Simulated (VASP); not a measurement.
# CdPbS2 in VASP: further runs

CdPbS2 is run at these levels: PBEsol; tasks: single point.

All numbers are computed with VASP 6.6.1; they aren't measurements. Logs are shortened: lines on timing, memory, paths and dates and some standing lists are left out, and cuts for length are marked.

## Step 1: The cell of the first run

The structure is tetragonal, space group P4mm (No. 99). The conventional cell has a = 4.092 Å, b = 4.092 Å, c = 5.794 Å, α = 90.00°, β = 90.00°, γ = 90.00°. Within 3.8 Å of Cd (site symmetry 4mm) lie 6 S at 2.89 to 2.90 Å. Pb (site symmetry 4mm) has 6 S at 2.88 to 2.92 Å within 3.8 Å. Within 3.8 Å of S (site symmetry 4mm) lie 4 Pb at 2.89 Å and 2 Cd at 2.90 Å. Within 3.8 Å of S (site symmetry 4mm) lie 2 Pb at 2.88 to 2.92 Å and 4 Cd at 2.89 Å.

## Step 2: Single point, PBEsol

INCAR reads:

```
PREC     = Accurate       # precision mode
ENCUT    = 500            # plane-wave cutoff, eV
EDIFF    = 1E-6           # SCF threshold, eV
ISMEAR   = -1             # smearing method
SIGMA    = 0.05           # smearing width, eV
LREAL    = False          # projectors in reciprocal space
LASPH    = True           # aspherical terms in the spheres
NELM     = 120            # most SCF steps
ALGO     = Normal         # electronic algorithm
ISIF     = 2              # what is computed and relaxed
LWAVE    = False          # write WAVECAR
LCHARG   = True           # write CHGCAR
GGA      = PS             # functional
LELF     = True           # ELF
LVHAR    = True         
NBANDS   = 27             # bands
GGA_COMPAT= False
```

KPOINTS reads:

```
regular mesh
0
Gamma
  6 6 4
```

POSCAR reads:

```
CdPbS2
1.0
    4.0915810000      0.0000000000      0.0000000000
    0.0000000000      4.0915810000      0.0000000000
    0.0000000000      0.0000000000      5.7944270000
Cd Pb S
1 1 2
Direct
    0.0000000000      0.0000000000      0.0000000000
    0.5000000000      0.5000000000      0.4965484076
    0.0000000000      0.0000000000      0.5000000000
    0.5000000000      0.5000000000      0.0000000000
```

Potentials or basis: VASP PAW PBE potentials, release 64 (Cd, Pb_d, S).

Started as:

```
> cat potpaw_PBE.64/Cd/POTCAR potpaw_PBE.64/Pb_d/POTCAR potpaw_PBE.64/S/POTCAR > POTCAR
> mpirun -np 1 vasp_std > vasp.out
```

OUTCAR:

```text
PREC = Accurate
   ENCUT = 500
   EDIFF = 1E-6
   ISMEAR = -1
   LREAL = False
   LASPH = True
   NELM = 120
   ISIF = 2
   GGA = PS

 ion  position               nearest neighbor table
   1  0.000  0.000  0.000-   4 2.89   4 2.89   4 2.89   4 2.89   3 2.90   3 2.90
   2  0.500  0.500  0.497-   4 2.88   3 2.89   3 2.89   3 2.89   3 2.89   4 2.92
   3  0.000  0.000  0.500-   2 2.89   2 2.89   2 2.89   2 2.89   1 2.90   1 2.90
   4  0.500  0.500  0.000-   2 2.88   1 2.89   1 2.89   1 2.89   1 2.89   2 2.92

  LATTYP: Found a simple tetragonal cell.
 ALAT       =     4.0915810000
 C/A-ratio  =     1.4161828887

  Lattice vectors:

 A1 = (   4.0915810000,   0.0000000000,   0.0000000000)
 A2 = (   0.0000000000,   4.0915810000,   0.0000000000)
 A3 = (   0.0000000000,   0.0000000000,   5.7944270000)

Analysis of symmetry for initial positions (statically):
=====================================================================
 Subroutine PRICEL returns:
 Original cell was already a primitive cell.

 Routine SETGRP: Setting up the symmetry group for a
 simple tetragonal supercell.

 Subroutine GETGRP returns: Found  8 space group operations
 (whereof  8 operations were pure point group operations)
 out of a pool of 16 trial point group operations.

The static configuration has the point symmetry C_4v.

Analysis of symmetry for dynamics (positions and initial velocities):
=====================================================================
 Subroutine PRICEL returns:
 Original cell was already a primitive cell.

 Routine SETGRP: Setting up the symmetry group for a
 simple tetragonal supercell.

 Subroutine GETGRP returns: Found  8 space group operations
 (whereof  8 operations were pure point group operations)
 out of a pool of 16 trial point group operations.

The dynamic configuration has the point symmetry C_4v.

 Subroutine INISYM returns: Found  8 space group operations
 (whereof  8 operations are pure point group operations),
 and found     1 'primitive' translations

----------------------------------------------------------------------------------------

                                     Primitive cell

  volume of cell :      97.0047

  direct lattice vectors                    reciprocal lattice vectors
     4.091581000  0.000000000  0.000000000     0.244404302  0.000000000  0.000000000
     0.000000000  4.091581000  0.000000000     0.000000000  0.244404302  0.000000000
     0.000000000  0.000000000  5.794427000     0.000000000  0.000000000  0.172579618

  length of vectors
     4.091581000  4.091581000  5.794427000     0.244404302  0.244404302  0.172579618

  position of ions in fractional coordinates (direct lattice)
     0.000000000  0.000000000  0.000000000
     0.500000000  0.500000000  0.496548408
     0.000000000  0.000000000  0.500000000
     0.500000000  0.500000000  0.000000000

  ion indices of the primitive-cell ions
   primitive index   ion index
                 1           1
                 2           2
                 3           3
                 4           4

----------------------------------------------------------------------------------------

 KPOINTS: regular mesh

Automatic generation of k-mesh.
 Grid dimensions read from file:
 generate k-points for:    6    6    4

 Generating k-lattice:

  Cartesian coordinates                     Fractional coordinates (reciprocal lattice)
     0.040734050  0.000000000  0.000000000     0.166666667  0.000000000  0.000000000
     0.000000000  0.040734050  0.000000000     0.000000000  0.166666667  0.000000000
     0.000000000  0.000000000  0.043144905     0.000000000  0.000000000  0.250000000

  Length of vectors
     0.040734050  0.040734050  0.043144905

  Shift w.r.t. Gamma in fractional coordinates (k-lattice)
     0.000000000  0.000000000  0.000000000

 Subroutine IBZKPT returns following result:
 ===========================================

 Found     30 irreducible k-points:

 Following reciprocal coordinates:
            Coordinates               Weight
  0.000000  0.000000  0.000000      1.000000
  0.166667  0.000000  0.000000      4.000000
  0.333333  0.000000  0.000000      4.000000
  0.500000  0.000000  0.000000      2.000000
  0.166667  0.166667  0.000000      4.000000
  0.333333  0.166667  0.000000      8.000000
[... 16 lines left out ...]
  0.333333  0.000000  0.500000      4.000000
  0.500000  0.000000  0.500000      2.000000
 [... further k-points ...]
   k-points           NKPTS =     30   k-points in BZ     NKDIM =     30   number of bands    NBANDS=     27
   number of dos      NEDOS =    301   number of ions     NIONS =      4
   total plane-waves  NPLWV =  37800
   dimension x,y,z NGX =    30 NGY =   30 NGZ =   42
   dimension x,y,z NGXF=    60 NGYF=   60 NGZF=   84
   ions per type =               1   1   2
   NGX,Y,Z   is equivalent  to a cutoff of  12.19, 12.19, 12.05 a.u.
   NGXF,Y,Z  is equivalent  to a cutoff of  24.38, 24.38, 24.10 a.u.
 SYSTEM =  unknown system
   PREC   = accura    normal or accurate (medium, high low for compatibility)
   ISTART =      0    job   : 0-new  1-cont  2-samecut
   ICHARG =      2    charge: 1-file 2-atom 10-const
   ISPIN  =      1    spin polarized calculation?
   LNONCOLLINEAR =      F non collinear calculations
   LSORBIT =      F    spin-orbit coupling
   LASPH  =      T    aspherical Exc in radial PAW
   ENCUT  =  500.0 eV  36.75 Ry    6.06 a.u.   7.46  7.46 10.56*2*pi/ulx,y,z
   NELM   =    120;   NELMIN=  2; NELMDL= -5     # of ELM steps
   EDIFF  = 0.1E-05   stopping-criterion for ELM
   LREAL  =      F    real-space projection
   EDIFFG = 0.1E-04   stopping-criterion for IOM
   NSW    =      0    number of steps for IOM
   IBRION =     -1    ionic relax: 0-MD 1-quasi-New 2-CG
   NFREE  =      0    steps in history (QN), initial steepest desc. (CG)
   ISIF   =      2    stress and relaxation
   ISYM   =      2    0-nonsym 1-usesym 2-fastsym
   POTIM  = 0.5000    time-step for ionic-motion
   TEBEG  =    0.0;   TEEND  =   0.0 temperature during run
   PSTRESS=    0.0 pullay stress
   NELECT =      38.0000    total number of electrons
   NUPDOWN=      -1.0000    fix difference up-down
   EMIN   =  10.00;   EMAX   =-10.00  energy-range for DOS
   EFERMI =   0.00;   METHOD = LEGACY
   ISMEAR =    -1;   SIGMA  =   0.05  broadening in eV -4-tet -1-fermi 0-gaus
   EFERMI_NEDOS =   21; number of points for ismear=-14 and -15
   IALGO  =     38    algorithm
   IMIX   =      4    mixing-type and parameters
     AMIX     =   0.40;   BMIX     =  1.00
     AMIX_MAG =   1.60;   BMIX_MAG =  1.00
  volume/ion in A,a.u.               =      24.25       163.66
  Fermi-wavevector in a.u.,A,eV,Ry     =   1.197857  2.263622 19.522485  1.434862
  Thomas-Fermi vector in A             =   2.333761
   LORBIT       =      0    0 simple, 1 ext, 2 COOP (PROOUT), +10 PAW based schemes
   GGA     = PS    functional components
   LHFCALC =     F    Hartree Fock is set to
   AEXX    =    0.0000 exact exchange contribution
   IVDW    =     0    specifies the selected vdW correction
   LEPSILON=     F    determine dielectric tensor
   LRPA    =     F    only Hartree local field effects (RPA)
 non-spin polarized calculation
  energy-cutoff  :      500.00
  volume of cell :       97.00
 maximum number of plane-waves:      2486
 NGX is ok and might be reduce to    30
   NGX = 15   NGY = 15   NGZ = 21

 number of electron      37.9999987 magnetization

 Free energy of the ion-electron system (eV)
  ---------------------------------------------------
  ext. energy  EPLUGINS =         0.00000000
  ---------------------------------------------------
  free energy    TOTEN  =       -15.75264250 eV

  energy without entropy =      -15.74651296  energy(sigma->0) =      -15.74957773

 E-fermi :   4.2688     XC(G=0): -10.0125

 val. band max:        4.2623912718   @ k =   0.5000   0.0000   0.2500
 cond. band min:       4.5440593559   @ k =   0.5000   0.5000   0.2500
 fundamental gap:      0.2816680841
 Fermi energy:         4.2687653018

 k-point     1 :       0.0000    0.0000    0.0000
  band No.  band energies     occupation
      1     -12.2951      2.00000
      2     -12.2077      2.00000
      3     -12.1615      2.00000
      4     -12.1456      2.00000
      5     -12.1456      2.00000
      6      -9.1368      2.00000
[... 19 lines left out ...]
     26      11.7403      0.00000
     27      11.8213      0.00000

 k-point     2 :       0.1667    0.0000    0.0000
  band No.  band energies     occupation
      1     -12.2804      2.00000
      2     -12.1953      2.00000
      3     -12.1720      2.00000
      4     -12.1512      2.00000
      5     -12.1450      2.00000
      6      -8.9845      2.00000
[... 19 lines left out ...]
     26      11.7303      0.00000
     27      11.8999      0.00000

 k-point     3 :       0.3333    0.0000    0.0000
  band No.  band energies     occupation
      1     -12.2559      2.00000
      2     -12.1929      2.00000
      3     -12.1661      2.00000
      4     -12.1624      2.00000
      5     -12.1438      2.00000
      6      -8.5708      2.00000
[... 19 lines left out ...]
     26      10.3391      0.00000
     27      12.4333      0.00000

 k-point     4 :       0.5000    0.0000    0.0000
  band No.  band energies     occupation
      1     -12.2458      2.00000
      2     -12.2032      2.00000
      3     -12.1679      2.00000
      4     -12.1496      2.00000
      5     -12.1432      2.00000
      6      -8.1400      2.00000
[... 19 lines left out ...]
     26       9.8892      0.00000
     27      13.2863      0.00000
[... 516 lines left out ...]
      4     -12.1523      2.00000
      5     -12.1459      2.00000
      6      -8.5597      2.00000
[... 19 lines left out ...]
     26      10.6327      0.00000
     27      10.8998      0.00000

 k-point    23 :       0.3333    0.0000    0.5000
  band No.  band energies     occupation
      1     -12.2280      2.00000
      2     -12.1929      2.00000
      3     -12.1640      2.00000
      4     -12.1615      2.00000
      5     -12.1447      2.00000
      6      -8.2444      2.00000
[... 19 lines left out ...]
     26       9.5675      0.00000
     27      12.2701      0.00000

 k-point    24 :       0.5000    0.0000    0.5000
  band No.  band energies     occupation
      1     -12.2195      2.00000
      2     -12.2033      2.00000
      3     -12.1698      2.00000
      4     -12.1442      2.00000
      5     -12.1424      2.00000
      6      -8.0389      2.00000
[... 19 lines left out ...]
     26       8.9567      0.00000
     27      13.8365      0.00000

 [... further k-points ...]
[... 5 lines left out ...]
  --------------------------------------------------------------------------------------
  -------------------------------------------------------------------------------------
  Total       -2.2060805     -2.2060805     -2.0124183      0.0000000      0.0000000      0.0000000
  in kB      -36.4367076    -36.4367076    -33.2380886      0.0000000      0.0000000      0.0000000
  external PRESSURE =     -35.3705012 kB  Pullay stress =       0.0000000 kB

 VOLUME and BASIS-vectors are now :
 -----------------------------------------------------------------------------
  energy-cutoff  :      500.00
  volume of cell :       97.00
      direct lattice vectors                 reciprocal lattice vectors
     4.091581000  0.000000000  0.000000000     0.244404302  0.000000000  0.000000000
     0.000000000  4.091581000  0.000000000     0.000000000  0.244404302  0.000000000
     0.000000000  0.000000000  5.794427000     0.000000000  0.000000000  0.172579618

 POSITION                                       TOTAL-FORCE (eV/Angst)
 -----------------------------------------------------------------------------------
      0.00000      0.00000      0.00000        -0.000000      0.000000     -0.014500
      2.04579      2.04579      2.87721        -0.000000     -0.000000      0.043042
      0.00000      0.00000      2.89721         0.000000      0.000000     -0.009823
      2.04579      2.04579      0.00000        -0.000000      0.000000     -0.018719
 -----------------------------------------------------------------------------------
    total drift:                                0.000000      0.000000     -0.000508

  FREE ENERGIE OF THE ION-ELECTRON SYSTEM (eV)
  ---------------------------------------------------
  free  energy   TOTEN  =       -15.7526425019 eV

  energy  without entropy=      -15.7465129645  energy(sigma->0) =      -15.74957773
```

Run time: 42 s. Hardware: 1 thread of AMD EPYC 7R13 (Zen 3), shared host; peak memory 0.2 GiB.

What came out:

- Free energy: -15.7526 eV
- Pressure: -3.5 GPa
- Largest force: 0.043 eV/Å
- Band gap on the k mesh: zero (bands 19 and 20 overlap by 1.62 eV)

Forces on the atoms (eV/Å):
```
Cd   0.000  0.000 -0.015
Pb   0.000  0.000  0.043
S    0.000  0.000 -0.010
S    0.000  0.000 -0.019
```

Levels at points of the mesh, in eV from the Fermi level:
```tsv
k point	band 16	band 17	band 18	band 19	band 20	band 21	band 22	band 23
(0.00, 0.00, 0.00)	-3.14	-1.75	-1.70	-1.70	-0.95	4.39	6.16	6.16
(0.50, 0.00, 0.00)	-3.02	-1.67	-1.23	-0.20	1.41	2.80	3.14	3.58
(0.50, 0.50, 0.00)	-3.35	-2.94	-2.94	-2.74	-0.96	4.46	4.46	6.33
(0.00, 0.00, 0.50)	-2.76	-2.08	-2.08	-1.10	1.06	3.03	4.78	4.95
(0.50, 0.00, 0.50)	-1.54	-1.12	-1.07	0.66	0.89	1.28	2.27	3.57
(0.50, 0.50, 0.50)	-3.61	-3.61	-3.50	-0.60	1.72	2.63	5.08	5.29
```

Caveat: the cell stands under tension; the PAW data sets were made with another functional, which shifts forces and pressure a little; spin-orbit coupling is left out, which moves the levels of the heavy elements.

(Continued in part 2 of 3.)
